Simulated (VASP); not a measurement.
# Pb₁₆Cl: adsorption on a surface

Pb₁₆Cl, slab, 17 atoms in the cell. RPBE; PAW potentials Pb_d, Cl (PBE set).

Crystal: Pb, Fm-3m; Vacuum (Å): 16; k-point spacing in the plane (1/Å): 0.16; Face: (1 1 1); Atomic planes: 4; Dipole correction: yes; Starting cell: bulk cell relaxed first with the same functional; Adsorbate: Cl; Site: fcc hollow; Surface cell: 2, 2; Vacuum around the gas molecule (Å): 13.

## Input

INCAR.step1:
```
SYSTEM = Pb16Cl
  PREC = Accurate
  ENCUT = 470
  EDIFF = 1E-6
  ISMEAR = 0
  SIGMA = 0.01
  LREAL = .FALSE.
  LASPH = .TRUE.
  ALGO = Normal
  NELM = 120
  LWAVE = .FALSE.
  LCHARG = .FALSE.
  GGA = RP
  IBRION = 2
  NSW = 40
  EDIFFG = -0.01
  ISYM = 0
```

INCAR.step2:
```
SYSTEM = Pb16Cl
  PREC = Accurate
  ENCUT = 470
  EDIFF = 1E-7
  ISMEAR = 1
  SIGMA = 0.05
  LREAL = Auto
  LASPH = .TRUE.
  ALGO = Normal
  NELM = 120
  LWAVE = .FALSE.
  LCHARG = .FALSE.
  GGA = RP
  KPAR = 4
  LVHAR = .TRUE.
  LVACPOTAV = .TRUE.
  LDIPOL = .TRUE.
  IDIPOL = 3
  DIPOL = 0.5 0.5 0.5
  AMIN = 0.01
```

KPOINTS.step1:
```
Automatic mesh
0
Gamma
  1 1 1
  0 0 0
```

KPOINTS.step2:
```
Automatic mesh
0
Gamma
  7 7 1
  0 0 0
```

POSCAR.step1:
```
Cl
1.0
   15.0000000000      0.0000000000      0.0000000000
    0.0000000000     15.3000000000      0.0000000000
    0.0000000000      0.0000000000     15.6000000000
Cl
2
Direct
    0.5000000000      0.5000000000      0.4358974359
    0.5000000000      0.5000000000      0.5641025641
```

POSCAR.step2:
```
Pb
1.0
    7.1918668589      0.0000000000      0.0000000000
   -3.5959334295      6.2283394005      0.0000000000
    0.0000000000      0.0000000000     24.8082020517
Pb
16
Direct
    0.1666666667      0.0833333333      0.3224739940
    0.1666666667      0.5833333333      0.3224739940
    0.6666666667      0.0833333333      0.3224739940
    0.6666666667      0.5833333333      0.3224739940
    0.5000000000      0.2500000000      0.4408246647
    0.5000000000      0.7500000000      0.4408246647
    0.0000000000      0.2500000000      0.4408246647
    0.0000000000      0.7500000000      0.4408246647
    0.8333333334      0.4166666667      0.5591753353
    0.8333333334      0.9166666667      0.5591753353
    0.3333333334      0.4166666667      0.5591753353
    0.3333333334      0.9166666667      0.5591753353
    0.1666666667      0.5833333334      0.6775260060
    0.1666666667      0.0833333334      0.6775260060
    0.6666666667      0.5833333334      0.6775260060
    0.6666666667      0.0833333334      0.6775260060
```

POSCAR.step3:
```
Pb16Cl
1.0
    7.1918668589      0.0000000000      0.0000000000
   -3.5959334295      6.2283394005      0.0000000000
    0.0000000000      0.0000000000     26.3706179247
Pb Cl
16 1
Direct
    0.1666666667      0.0833333333      0.3033679386
    0.1666666667      0.5833333333      0.3033679386
    0.6666666667      0.0833333333      0.3033679386
    0.6666666667      0.5833333333      0.3033679386
    0.5000000000      0.2500000000      0.4147065261
    0.5000000000      0.7500000000      0.4147065261
    0.0000000000      0.2500000000      0.4147065261
    0.0000000000      0.7500000000      0.4147065261
    0.8333333334      0.4166666667      0.5260451136
    0.8333333334      0.9166666667      0.5260451136
    0.3333333334      0.4166666667      0.5260451136
    0.3333333334      0.9166666667      0.5260451136
    0.1666666667      0.5833333334      0.6373837010
    0.1666666667      0.0833333334      0.6373837010
    0.6666666667      0.5833333334      0.6373837010
    0.6666666667      0.0833333334      0.6373837010
    0.0000000000      0.7500000001      0.6966320614
```

Commands (each step's output is kept before the next begins):
```
cat potpaw_PBE.64/Cl/POTCAR > POTCAR
cp INCAR.step1 INCAR
cp KPOINTS.step1 KPOINTS
cp POSCAR.step1 POSCAR
mpirun -np 4 vasp_gam > vasp.out
cat potpaw_PBE.64/Pb_d/POTCAR > POTCAR
rm WAVECAR CHG
cp INCAR.step2 INCAR
cp KPOINTS.step2 KPOINTS
cp POSCAR.step2 POSCAR
mpirun -np 4 vasp_std > vasp.out
cat potpaw_PBE.64/Pb_d/POTCAR potpaw_PBE.64/Cl/POTCAR > POTCAR
rm WAVECAR CHG
cp POSCAR.step3 POSCAR
mpirun -np 4 vasp_std > vasp.out
```

## Result

- Adsorption energy (eV per adsorbate): -0.27
- Height over the top plane (Å): 1.56
- Shortest bond to the surface (Å): 2.60
- Moved sideways (Å): 0.00
- Change of the work function (eV): 0.16

The work function changes by +0.16 eV.

Limits: Cl on the (111) face, one per 2×2 surface cell, energies counted from the clean slab and half a Cl₂ molecule, negative if the adsorbate binds; the slab and the adsorbate keep their starting positions, so the energy isn't that of the relaxed adsorbate, and a positive one says only that it isn't bound there.

VASP 6.6.1 took 1431 s on 4 cores (Intel Xeon 6975P-C (Granite Rapids)), a shared host.
